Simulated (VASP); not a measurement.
# Gap of HfS2, level by level, part 2 of 3

How far up the ladder of functionals must one climb to get the gap of HfS2 right? LASPH is on for some levels and off for others; the table marks which. The start is a computed cell from the Materials Project.

VASP 6.6.1, plane waves and PAW; the level of theory is named at each step.

So far, least gap on mesh and path (eV): step 2 (bands, level LDA, k 4×4×3) 1.00; step 3 (bands, level PBEsol, k 4×4×3) 1.08; step 4 (bands, level PBE, k 4×4×3) 1.17; step 5 (bands, level TB-mBJ, k 4×4×3) 1.99.

## (7) Bands with HSE06, k 4×4×3

This step: HSE06; plane waves and PAW (Hf_pv, S) (VASP 6.6.1).

HSE06 mixes in a quarter of exact exchange at short range, at far higher cost; in semiconductors this cures much of the gap error, while metals seldom gain.

The input, INCAR:

```
SYSTEM = HfS2
PREC = Accurate
ENCUT = 400
EDIFF = 1E-06
NELM = 100
ISMEAR = 0
SIGMA = 0.02
LREAL = .FALSE.
ALGO = Normal
LHFCALC = .TRUE.
AEXX = 0.25
GGA = PE
HFSCREEN = 0.2
LASPH = .TRUE.
NBANDS = 17
PRECFOCK = Fast
LORBIT = 11
LWAVE = .FALSE.
LCHARG = .FALSE.
KPAR = 4
```

The input, POSCAR:

```
HfS2
1.0
    3.6396641800      0.0000000000      0.0000000000
   -1.8198320900      3.1520416411      0.0000000000
    0.0000000000      0.0000000000      6.0555624700
Hf S
1 2
Direct
    0.0000000000      0.0000000000      0.0000000000
    0.6666666700      0.3333333300      0.7639520500
    0.3333333300      0.6666666700      0.2360479500
```

The input, KPOINTS:

```
Automatic mesh
0
Gamma
4 4 3
0 0 0
```

The input, KPOINTS_OPT:

```
Line mode
6
Line-mode
Reciprocal
  0.00000000   0.00000000   0.00000000 GAMMA
  0.50000000   0.00000000   0.00000000 M

  0.50000000   0.00000000   0.00000000 M
  0.33333333   0.33333333   0.00000000 K

  0.33333333   0.33333333   0.00000000 K
  0.00000000   0.00000000   0.00000000 GAMMA

  0.00000000   0.00000000   0.00000000 GAMMA
  0.00000000   0.00000000   0.50000000 A

  0.00000000   0.00000000   0.50000000 A
  0.50000000   0.00000000   0.50000000 L

  0.50000000   0.00000000   0.50000000 L
  0.33333333   0.33333333   0.50000000 H

  0.33333333   0.33333333   0.50000000 H
  0.00000000   0.00000000   0.50000000 A

  0.50000000   0.00000000   0.50000000 L
  0.50000000   0.00000000   0.00000000 M

  0.33333333   0.33333333   0.00000000 K
  0.33333333   0.33333333   0.50000000 H
```

Potentials, in the order of the species: Hf_pv and S (PBE family, release 64).

The WAVECAR or CHGCAR of an earlier step is read.

Launch:

```
mpirun -np 4 vasp_std
```

Wall time 5.9 min (4 MPI ranks of AMD EPYC 7R43, shared host); peak memory 0.94 GiB.

The k-mesh is coarse for exact exchange; levels may shift by about 0.1 eV on a finer one.

Electronic bands along the path, in eV, zero at the valence-band top; v1 is the highest filled band, c1 the lowest empty one:

| point | v4 | v3 | v2 | v1 | c1 | c2 | c3 | c4 |
| --- | --- | --- | --- | --- | --- | --- | --- | --- |
| Γ | -3.06 | -0.07 | -0.05 | -0.05 | 2.94 | 2.94 | 3.70 | 6.61 |
| 0.60 of the way | -3.22 | -2.72 | -1.23 | -0.75 | 2.43 | 4.57 | 4.86 | 6.84 |
| M | -2.72 | -2.60 | -1.94 | -1.41 | 2.14 | 5.17 | 5.17 | 7.50 |
| 0.40 of the way | -2.57 | -2.56 | -2.15 | -1.81 | 2.82 | 4.93 | 4.99 | 6.91 |
| K | -3.81 | -2.26 | -2.26 | -1.85 | 3.58 | 4.80 | 4.80 | 6.78 |
| 0.40 of the way | -3.32 | -2.68 | -2.08 | -0.87 | 3.29 | 3.98 | 5.32 | 5.96 |
| Γ | -3.06 | -0.07 | -0.05 | -0.05 | 2.94 | 2.94 | 3.70 | 6.61 |
| 0.40 of the way | -3.05 | -0.61 | -0.08 | -0.08 | 2.93 | 2.93 | 3.84 | 6.75 |
| A | -3.03 | -1.72 | -0.15 | -0.15 | 2.91 | 2.91 | 3.97 | 6.98 |
| 0.60 of the way | -2.76 | -2.43 | -1.17 | -0.88 | 2.32 | 4.63 | 4.97 | 6.43 |
| L | -2.84 | -2.50 | -1.22 | -1.03 | 2.00 | 5.15 | 5.22 | 6.82 |
| 0.40 of the way | -2.71 | -2.57 | -1.85 | -1.22 | 2.60 | 5.01 | 5.02 | 6.70 |
| H | -3.97 | -2.27 | -1.96 | -1.96 | 3.77 | 4.50 | 4.50 | 7.29 |
| 0.60 of the way | -2.90 | -2.03 | -1.36 | -0.77 | 3.32 | 3.37 | 5.11 | 6.02 |
| A | -3.03 | -1.72 | -0.15 | -0.15 | 2.91 | 2.91 | 3.97 | 6.98 |
| jump to L | -2.84 | -2.50 | -1.22 | -1.03 | 2.00 | 5.15 | 5.22 | 6.82 |
| 0.60 of the way | -2.76 | -2.56 | -1.59 | -1.34 | 2.11 | 5.17 | 5.18 | 7.04 |
| M | -2.72 | -2.60 | -1.94 | -1.41 | 2.14 | 5.17 | 5.17 | 7.50 |
| jump to K | -3.81 | -2.26 | -2.26 | -1.85 | 3.58 | 4.80 | 4.80 | 6.78 |
| 0.40 of the way | -3.87 | -2.15 | -2.15 | -1.99 | 3.65 | 4.69 | 4.69 | 6.95 |
| H | -3.97 | -2.27 | -1.96 | -1.96 | 3.77 | 4.50 | 4.50 | 7.29 |

Of the projections kept (Hf, S), the largest for each band there; the rest of the weight can lie on other orbitals:

| point | v4 | v3 | v2 | v1 | c1 | c2 | c3 | c4 |
| --- | --- | --- | --- | --- | --- | --- | --- | --- |
| Γ | S 0.55 | S 0.98 | S 0.93 | S 0.93 | Hf 0.99 | Hf 0.99 | Hf 0.90 | S 0.58 |
| M | S 0.59 | S 0.66 | S 0.85 | S 0.81 | Hf 0.81 | Hf 0.98 | Hf 1.00 | Hf 0.90 |
| K | S 0.63 | S 0.74 | S 0.74 | S 0.76 | Hf 0.99 | Hf 0.80 | Hf 0.80 | Hf 0.88 |
| Γ | S 0.55 | S 0.98 | S 0.93 | S 0.93 | Hf 0.99 | Hf 0.99 | Hf 0.90 | S 0.60 |
| A | S 0.54 | S 0.96 | S 0.93 | S 0.93 | Hf 0.99 | Hf 0.99 | Hf 0.82 | Hf 0.63 |
| L | S 0.60 | S 0.67 | S 0.80 | S 0.85 | Hf 0.86 | Hf 1.00 | Hf 0.98 | Hf 0.59 |

The gap is 2.00 eV, indirect. Against LDA that is +1.00 eV; this run took 14 times the core time, on fewer points of the path.

## (8) Bands with PBE0, k 4×4×3

This step: PBE0; plane waves and PAW (Hf_pv, S) (VASP 6.6.1).

PBE0 keeps a quarter of exact exchange at all ranges; it tends to overshoot small gaps.

INCAR: that of step 7 with these lines changed.

```diff
@@ -12,3 +12,2 @@
 GGA = PE
-HFSCREEN = 0.2
 LASPH = .TRUE.
@@ -16,2 +15,3 @@
 PRECFOCK = Fast
+HFRCUT = -1
 LORBIT = 11
```

POSCAR is that of step 7.

KPOINTS is that of step 7.

KPOINTS_OPT is that of step 7.

Launch:

```
mpirun -np 4 vasp_std
```

The job ended after 5.6 min (4 MPI ranks; peak memory 0.55 GiB).

The k-mesh is coarse for unscreened exact exchange, which converges slowly with it.

The electronic bands at the labelled points (eV, zero at the valence-band top; v1 is the highest filled band, c1 the lowest empty one):

| point | v4 | v3 | v2 | v1 | c1 | c2 | c3 | c4 |
| --- | --- | --- | --- | --- | --- | --- | --- | --- |
| Γ | -3.13 | -0.09 | -0.09 | -0.07 | 3.64 | 3.64 | 4.40 | 7.28 |
| 0.60 of the way | -3.30 | -2.78 | -1.29 | -0.79 | 3.12 | 5.26 | 5.55 | 7.54 |
| M | -2.78 | -2.66 | -2.00 | -1.46 | 2.84 | 5.87 | 5.88 | 8.19 |
| 0.40 of the way | -2.63 | -2.62 | -2.18 | -1.84 | 3.49 | 5.63 | 5.69 | 7.60 |
| K | -3.88 | -2.30 | -2.30 | -1.91 | 4.24 | 5.50 | 5.50 | 7.48 |
| 0.40 of the way | -3.39 | -2.71 | -2.12 | -0.91 | 3.96 | 4.67 | 6.02 | 6.64 |
| Γ | -3.13 | -0.09 | -0.09 | -0.07 | 3.64 | 3.64 | 4.40 | 7.28 |
| 0.40 of the way | -3.12 | -0.63 | -0.12 | -0.12 | 3.63 | 3.63 | 4.54 | 7.44 |
| A | -3.10 | -1.78 | -0.19 | -0.19 | 3.61 | 3.61 | 4.68 | 7.68 |
| 0.60 of the way | -2.82 | -2.48 | -1.22 | -0.92 | 3.00 | 5.33 | 5.66 | 7.13 |
| L | -2.90 | -2.55 | -1.27 | -1.05 | 2.68 | 5.86 | 5.93 | 7.50 |
| 0.40 of the way | -2.76 | -2.63 | -1.88 | -1.24 | 3.26 | 5.71 | 5.71 | 7.38 |
| H | -4.05 | -2.35 | -2.00 | -2.00 | 4.45 | 5.20 | 5.20 | 8.00 |
| 0.60 of the way | -2.96 | -2.06 | -1.36 | -0.80 | 4.00 | 4.04 | 5.81 | 6.69 |
| A | -3.10 | -1.78 | -0.19 | -0.19 | 3.61 | 3.61 | 4.68 | 7.68 |
| jump to L | -2.90 | -2.55 | -1.27 | -1.05 | 2.68 | 5.86 | 5.93 | 7.50 |
| 0.60 of the way | -2.82 | -2.62 | -1.63 | -1.39 | 2.79 | 5.87 | 5.88 | 7.72 |
| M | -2.78 | -2.66 | -2.00 | -1.46 | 2.84 | 5.87 | 5.88 | 8.19 |
| jump to K | -3.88 | -2.30 | -2.30 | -1.91 | 4.24 | 5.50 | 5.50 | 7.48 |
| 0.40 of the way | -3.95 | -2.19 | -2.19 | -2.06 | 4.32 | 5.39 | 5.39 | 7.65 |
| H | -4.05 | -2.35 | -2.00 | -2.00 | 4.45 | 5.20 | 5.20 | 8.00 |

Of the projections kept (Hf, S), the largest for each band there; the rest of the weight can lie on other orbitals:

| point | v4 | v3 | v2 | v1 | c1 | c2 | c3 | c4 |
| --- | --- | --- | --- | --- | --- | --- | --- | --- |
| Γ | S 0.55 | S 0.92 | S 0.92 | S 0.98 | Hf 0.99 | Hf 0.99 | Hf 0.90 | S 0.59 |
| M | S 0.59 | S 0.67 | S 0.85 | S 0.81 | Hf 0.81 | Hf 0.98 | Hf 1.00 | Hf 0.90 |
| K | S 0.62 | S 0.74 | S 0.74 | S 0.76 | Hf 0.99 | Hf 0.80 | Hf 0.80 | Hf 0.88 |
| Γ | S 0.55 | S 0.92 | S 0.92 | S 0.98 | Hf 0.99 | Hf 0.99 | Hf 0.90 | S 0.61 |
| A | S 0.54 | S 0.96 | S 0.93 | S 0.93 | Hf 0.99 | Hf 0.99 | Hf 0.82 | Hf 0.63 |
| L | S 0.60 | S 0.67 | S 0.80 | S 0.85 | Hf 0.86 | Hf 1.00 | Hf 0.98 | Hf 0.59 |

The gap is 2.68 eV, indirect. Against LDA that is +1.68 eV; this run took 13 times the core time, on fewer points of the path.

## (9) Dielectric constant for the exchange share

This step: PBE; plane waves and PAW (Hf_pv, S) (VASP 6.6.1).

The share of exact exchange of the next level is the inverse of the dielectric constant, which this PBE response run supplies.

The input, INCAR:

```
SYSTEM = HfS2
PREC = Accurate
ENCUT = 400
EDIFF = 1E-08
NELM = 100
ISMEAR = 0
SIGMA = 0.01
LREAL = .FALSE.
ALGO = Normal
GGA = PE
NBANDS = 17
LORBIT = 11
LWAVE = .FALSE.
LCHARG = .FALSE.
KPAR = 4
LEPSILON = .TRUE.
```

POSCAR is that of step 8.

The input, KPOINTS:

```
Automatic mesh
0
Gamma
10 10 5
0 0 0
```

Launch:

```
mpirun -np 4 vasp_std
```

Wall time 3.2 min (4 MPI ranks); peak memory 1.5 GiB.

Energies printed during the response cycles are not total energies of the cell. The dielectric response converges more slowly with the mesh than energies do, so tensor and charges may still move on a finer one.

Numbers from this step:

- irreducible k-points: 58
- Fermi energy: 3.000 eV
- pressure: 1.287 GPa
- valence top at k: 0.1, 0, 0
- conduction bottom at k: 0.5, 0, 0.4
- least direct gap at k: 0, 0.3, 0.2
- gap on the k-mesh: 1.222 eV
- least direct gap on the k-mesh: 1.963 eV

Electronic dielectric tensor with local fields:

```
9.84 0.00 0.00
0.00 9.84 0.00
0.00 0.00 4.55
```

Born effective charge (e), principal values of the symmetric part by kind of site:

| atom | atoms with these values | low | middle | high | mean |
| --- | --- | --- | --- | --- | --- |
| Hf1 | 1 | 1.73 | 6.77 | 6.77 | 5.09 |
| S2 | 2 | -3.38 | -3.38 | -0.87 | -2.54 |

In full for Hf1:

```
6.77 0.00 0.00
0.00 6.77 0.00
0.00 0.00 1.73
```

Force by atom:

| atom | x (eV/Å) | y (eV/Å) | z (eV/Å) | size |
| --- | --- | --- | --- | --- |
| Hf1 | 0.000 | 0.000 | 0.000 | 0.000 |
| S2 | 0.000 | 0.000 | -0.151 | 0.151 |
| S3 | 0.000 | 0.000 | 0.151 | 0.151 |

The Born charges sum to zero; the printed set may have that rule imposed, so this is no test.

## (10) Bands with PBE-EpsX, k 4×4×3

This step: PBE-EpsX, exact-exchange share 1/8.076; plane waves and PAW (Hf_pv, S) (VASP 6.6.1).

Here the share of exact exchange is set to the inverse of the computed dielectric constant, since screening weakens exchange. A prediction first. If the gap is linear in the share of exact exchange, PBE (1.17 eV at 0) and PBE0 (2.68 eV at 0.250) give a slope of 6.05 eV per unit share, so a share of 0.124 should give 1.92 eV.

The input, INCAR:

```
SYSTEM = HfS2
PREC = Accurate
ENCUT = 400
EDIFF = 1E-06
NELM = 100
ISMEAR = 0
SIGMA = 0.02
LREAL = .FALSE.
ALGO = Normal
LHFCALC = .TRUE.
AEXX = 0.124
GGA = PE
LASPH = .TRUE.
NBANDS = 17
PRECFOCK = Fast
HFRCUT = -1
LORBIT = 11
LWAVE = .FALSE.
LCHARG = .FALSE.
KPAR = 4
```

POSCAR is that of step 9.

The input, KPOINTS:

```
Automatic mesh
0
Gamma
4 4 3
0 0 0
```

KPOINTS_OPT is that of step 8.

Launch:

```
mpirun -np 4 vasp_std
```

Run time: 5.3 min. Hardware: 4 MPI ranks; peak memory 0.57 GiB.

The share of exact exchange rests on that dielectric constant; a constant that is too large makes it too small.

Electronic bands along the path, in eV, zero at the valence-band top; v1 is the highest filled band, c1 the lowest empty one:

| point | v4 | v3 | v2 | v1 | c1 | c2 | c3 | c4 |
| --- | --- | --- | --- | --- | --- | --- | --- | --- |
| Γ | -2.94 | -0.07 | -0.06 | -0.06 | 2.80 | 2.80 | 3.52 | 6.40 |
| 0.60 of the way | -3.12 | -2.61 | -1.20 | -0.74 | 2.31 | 4.35 | 4.64 | 6.65 |
| M | -2.61 | -2.53 | -1.87 | -1.35 | 2.05 | 4.93 | 4.94 | 7.26 |
| 0.40 of the way | -2.50 | -2.45 | -2.06 | -1.73 | 2.70 | 4.71 | 4.77 | 6.69 |
| K | -3.67 | -2.17 | -2.17 | -1.76 | 3.40 | 4.60 | 4.60 | 6.58 |
| 0.40 of the way | -3.20 | -2.56 | -2.01 | -0.85 | 3.12 | 3.83 | 5.07 | 5.78 |
| Γ | -2.94 | -0.07 | -0.06 | -0.06 | 2.80 | 2.80 | 3.52 | 6.39 |
| 0.40 of the way | -2.93 | -0.61 | -0.10 | -0.10 | 2.79 | 2.79 | 3.65 | 6.54 |
| A | -2.91 | -1.69 | -0.16 | -0.16 | 2.77 | 2.77 | 3.78 | 6.77 |
| 0.60 of the way | -2.65 | -2.35 | -1.14 | -0.86 | 2.20 | 4.41 | 4.76 | 6.25 |
| L | -2.72 | -2.42 | -1.16 | -0.98 | 1.90 | 4.92 | 4.98 | 6.67 |
| 0.40 of the way | -2.60 | -2.49 | -1.77 | -1.16 | 2.47 | 4.78 | 4.79 | 6.49 |
| H | -3.82 | -2.18 | -1.88 | -1.88 | 3.58 | 4.30 | 4.30 | 7.09 |
| 0.60 of the way | -2.78 | -1.96 | -1.32 | -0.75 | 3.19 | 3.19 | 4.88 | 5.84 |
| A | -2.91 | -1.69 | -0.16 | -0.16 | 2.77 | 2.77 | 3.78 | 6.77 |
| jump to L | -2.72 | -2.42 | -1.16 | -0.98 | 1.90 | 4.92 | 4.98 | 6.67 |
| 0.60 of the way | -2.65 | -2.48 | -1.53 | -1.28 | 2.01 | 4.93 | 4.95 | 6.85 |
| M | -2.61 | -2.53 | -1.87 | -1.35 | 2.05 | 4.93 | 4.94 | 7.26 |
| jump to K | -3.67 | -2.17 | -2.17 | -1.76 | 3.40 | 4.60 | 4.60 | 6.58 |
| 0.40 of the way | -3.72 | -2.07 | -2.07 | -1.90 | 3.46 | 4.49 | 4.49 | 6.75 |
| H | -3.82 | -2.18 | -1.88 | -1.88 | 3.58 | 4.30 | 4.30 | 7.09 |

Of the projections kept (Hf, S), the largest for each band there; the rest of the weight can lie on other orbitals:

| point | v4 | v3 | v2 | v1 | c1 | c2 | c3 | c4 |
| --- | --- | --- | --- | --- | --- | --- | --- | --- |
| Γ | S 0.54 | S 0.98 | S 0.93 | S 0.93 | Hf 0.99 | Hf 0.99 | Hf 0.90 | S 0.62 |
| M | S 0.59 | S 0.65 | S 0.85 | S 0.81 | Hf 0.80 | Hf 1.00 | Hf 0.98 | Hf 0.89 |
| K | S 0.62 | S 0.73 | S 0.73 | S 0.76 | Hf 0.98 | Hf 0.80 | Hf 0.80 | Hf 0.88 |
| Γ | S 0.54 | S 0.98 | S 0.93 | S 0.93 | Hf 0.99 | Hf 0.99 | Hf 0.90 | S 0.64 |
| A | S 0.54 | S 0.96 | S 0.93 | S 0.93 | Hf 0.99 | Hf 0.99 | Hf 0.82 | Hf 0.63 |
| L | S 0.60 | S 0.66 | S 0.81 | S 0.86 | Hf 0.86 | Hf 1.00 | Hf 0.98 | Hf 0.60 |

The gap is 1.90 eV, indirect. Against LDA that is +0.90 eV; this run took 13 times the core time, on fewer points of the path. The straight line predicted 1.92 eV, which is +0.02 eV off.

## (11) Bands with PBE + SOC

This step: PBE, spin-orbit coupling; plane waves and PAW (Hf_pv, S) (VASP 6.6.1).

Spin-orbit coupling needs spinors and the noncollinear program, where each band holds one electron.

The input, INCAR:

```
SYSTEM = HfS2
PREC = Accurate
ENCUT = 400
EDIFF = 1E-06
NELM = 100
ISMEAR = 0
SIGMA = 0.02
LREAL = .FALSE.
ALGO = Normal
GGA = PE
LNONCOLLINEAR = .TRUE.
MAGMOM = 0 0 0 0 0 0 0 0 0
NBANDS = 34
GGA_COMPAT = .FALSE.
LASPH = .TRUE.
LSORBIT = .TRUE.
LMAXMIX = 4
LORBIT = 11
LWAVE = .FALSE.
LCHARG = .FALSE.
KPAR = 4
```

POSCAR is that of step 10.

The input, KPOINTS:

```
Automatic mesh
0
Gamma
7 7 4
0 0 0
```

KPOINTS_OPT: that of step 10 with these lines changed.

```diff
@@ -1,3 +1,3 @@
 Line mode
-6
+16
 Line-mode
```

Launch:

```
mpirun -np 4 vasp_ncl
```

Elapsed: 2 min, on 4 MPI ranks; peak memory 1.2 GiB; 7.9 min of CPU time.

LASPH is switched on together with spin-orbit coupling, so the change from the scalar run holds both.

The electronic bands at the labelled points (eV, zero at the valence-band top; v1 is the highest filled band, c1 the lowest empty one):

| point | v4 | v3 | v2 | v1 | c1 | c2 | c3 | c4 |
| --- | --- | --- | --- | --- | --- | --- | --- | --- |
| Γ | -0.04 | -0.04 | 0.00 | 0.00 | 1.95 | 1.95 | 1.99 | 1.99 |
| 0.53 of the way | -1.06 | -1.06 | -0.50 | -0.50 | 1.62 | 1.62 | 3.28 | 3.28 |
| M | -1.78 | -1.78 | -1.23 | -1.23 | 1.29 | 1.29 | 3.89 | 3.89 |
| 0.53 of the way | -2.13 | -2.13 | -1.57 | -1.57 | 2.21 | 2.21 | 3.62 | 3.62 |
| K | -2.04 | -2.04 | -1.61 | -1.61 | 2.57 | 2.57 | 3.58 | 3.58 |
| 0.47 of the way | -1.73 | -1.73 | -0.61 | -0.61 | 2.25 | 2.25 | 2.86 | 2.86 |
| Γ | -0.04 | -0.04 | 0.00 | 0.00 | 1.95 | 1.95 | 1.99 | 1.99 |
| 0.47 of the way | -0.17 | -0.17 | -0.04 | -0.04 | 1.95 | 1.95 | 1.98 | 1.98 |
| A | -0.22 | -0.22 | -0.09 | -0.09 | 1.94 | 1.94 | 1.96 | 1.96 |
| 0.47 of the way | -0.97 | -0.97 | -0.73 | -0.73 | 1.64 | 1.64 | 3.16 | 3.16 |
| L | -1.13 | -1.13 | -0.87 | -0.87 | 1.15 | 1.15 | 3.90 | 3.90 |
| 0.47 of the way | -1.79 | -1.79 | -1.16 | -1.16 | 1.85 | 1.85 | 3.71 | 3.71 |
| H | -1.79 | -1.79 | -1.78 | -1.78 | 2.73 | 2.73 | 3.31 | 3.31 |
| 0.53 of the way | -1.55 | -1.55 | -0.70 | -0.70 | 2.36 | 2.36 | 2.50 | 2.50 |
| A | -0.22 | -0.22 | -0.09 | -0.09 | 1.94 | 1.94 | 1.96 | 1.96 |
| jump to L | -1.13 | -1.13 | -0.87 | -0.87 | 1.15 | 1.15 | 3.90 | 3.90 |
| 0.53 of the way | -1.41 | -1.41 | -1.13 | -1.13 | 1.25 | 1.25 | 3.89 | 3.89 |
| M | -1.78 | -1.78 | -1.23 | -1.23 | 1.29 | 1.29 | 3.89 | 3.89 |
| jump to K | -2.04 | -2.04 | -1.61 | -1.61 | 2.57 | 2.57 | 3.58 | 3.58 |
| 0.47 of the way | -1.93 | -1.93 | -1.78 | -1.78 | 2.65 | 2.65 | 3.46 | 3.46 |
| H | -1.79 | -1.79 | -1.78 | -1.78 | 2.73 | 2.73 | 3.31 | 3.31 |

Of the projections kept (Hf, S), the largest for each band there; the rest of the weight can lie on other orbitals:

| point | v4 | v3 | v2 | v1 | c1 | c2 | c3 | c4 |
| --- | --- | --- | --- | --- | --- | --- | --- | --- |
| Γ | S 0.96 | S 0.96 | S 0.94 | S 0.94 | Hf 0.99 | Hf 0.99 | Hf 0.97 | Hf 0.97 |
| M | S 0.85 | S 0.85 | S 0.83 | S 0.83 | Hf 0.78 | Hf 0.78 | Hf 0.99 | Hf 0.99 |
| K | S 0.72 | S 0.72 | S 0.77 | S 0.77 | Hf 0.98 | Hf 0.98 | Hf 0.78 | Hf 0.78 |
| Γ | S 0.96 | S 0.96 | S 0.94 | S 0.94 | Hf 0.99 | Hf 0.99 | Hf 0.97 | Hf 0.97 |
| A | S 0.92 | S 0.92 | S 0.94 | S 0.94 | Hf 0.99 | Hf 0.99 | Hf 0.97 | Hf 0.97 |
| L | S 0.81 | S 0.81 | S 0.86 | S 0.86 | Hf 0.85 | Hf 0.85 | Hf 0.99 | Hf 0.99 |

The gap is 1.15 eV, indirect, from Γ to L. Against PBE that is -0.02 eV, on another mesh; this run took 4.6 times the core time. The gap lies -0.81 eV from the measured 1.96 eV.

## (12) Starting orbitals for the hybrid with PBE + SOC

Again a semilocal start for the hybrid that follows.

INCAR: that of step 11 with these lines changed.

```diff
@@ -3,3 +3,3 @@
 ENCUT = 400
-EDIFF = 1E-06
+EDIFF = 1E-05
 NELM = 100
@@ -18,3 +18,3 @@
 LORBIT = 11
-LWAVE = .FALSE.
+LWAVE = .TRUE.
 LCHARG = .FALSE.
```

POSCAR is that of step 11.

The input, KPOINTS:

```
Automatic mesh
0
Gamma
4 4 3
0 0 0
```

Launch:

```
mpirun -np 4 vasp_ncl
```

Elapsed: 21 s, on 4 MPI ranks; peak memory 0.85 GiB; 79 s of CPU time.

This step gave:

```
SCF cycles                     : 14
irreducible k-points           : 9
free energy (TOTEN)            : -23.49 eV
Fermi energy                   : 3.136 eV
pressure                       : 1.635 GPa
conduction bottom at k         : 0.5, 0, 0.3333
least direct gap at k          : 0, 0, 0
gap on the k-mesh              : 1.171 eV
least direct gap on the k-mesh : 1.912 eV
```

On-site spin-orbit energy by atom:

| atom | on-site spin-orbit energy (eV) |
| --- | --- |
| Hf1 | -1.28 |
| S2 | 0.00 |
| S3 | 0.00 |

Force by atom:

| atom | x (eV/Å) | y (eV/Å) | z (eV/Å) | size |
| --- | --- | --- | --- | --- |
| Hf1 | 0.000 | 0.000 | 0.000 | 0.000 |
| S2 | 0.000 | 0.000 | -0.133 | 0.133 |
| S3 | 0.000 | 0.000 | 0.133 | 0.133 |

The run ends at a pressure of 1.64 GPa, with forces up to 0.13 eV/Å.

(Part 2 of 3 ends here.)

[Lines on the potential files, build, host, timing and source positions are cut from VASP's logs without a mark.]

[Logs are printed without paths, hosts, clocks, repeated set-up lines and the standing remarks that a program may print on its own settings, such as how far it seeks lower states.]

[Hosts, paths, dates, database ids (printed as entryN), source tags and the programs' standing remarks are cut or masked in the printed files.]

[A measured line is paired with the nearest computed mode of its activity, which favours agreement.]

[In band tables of VASP the shares of atoms and orbitals are scaled to a sum of 1 inside the atoms' spheres.]
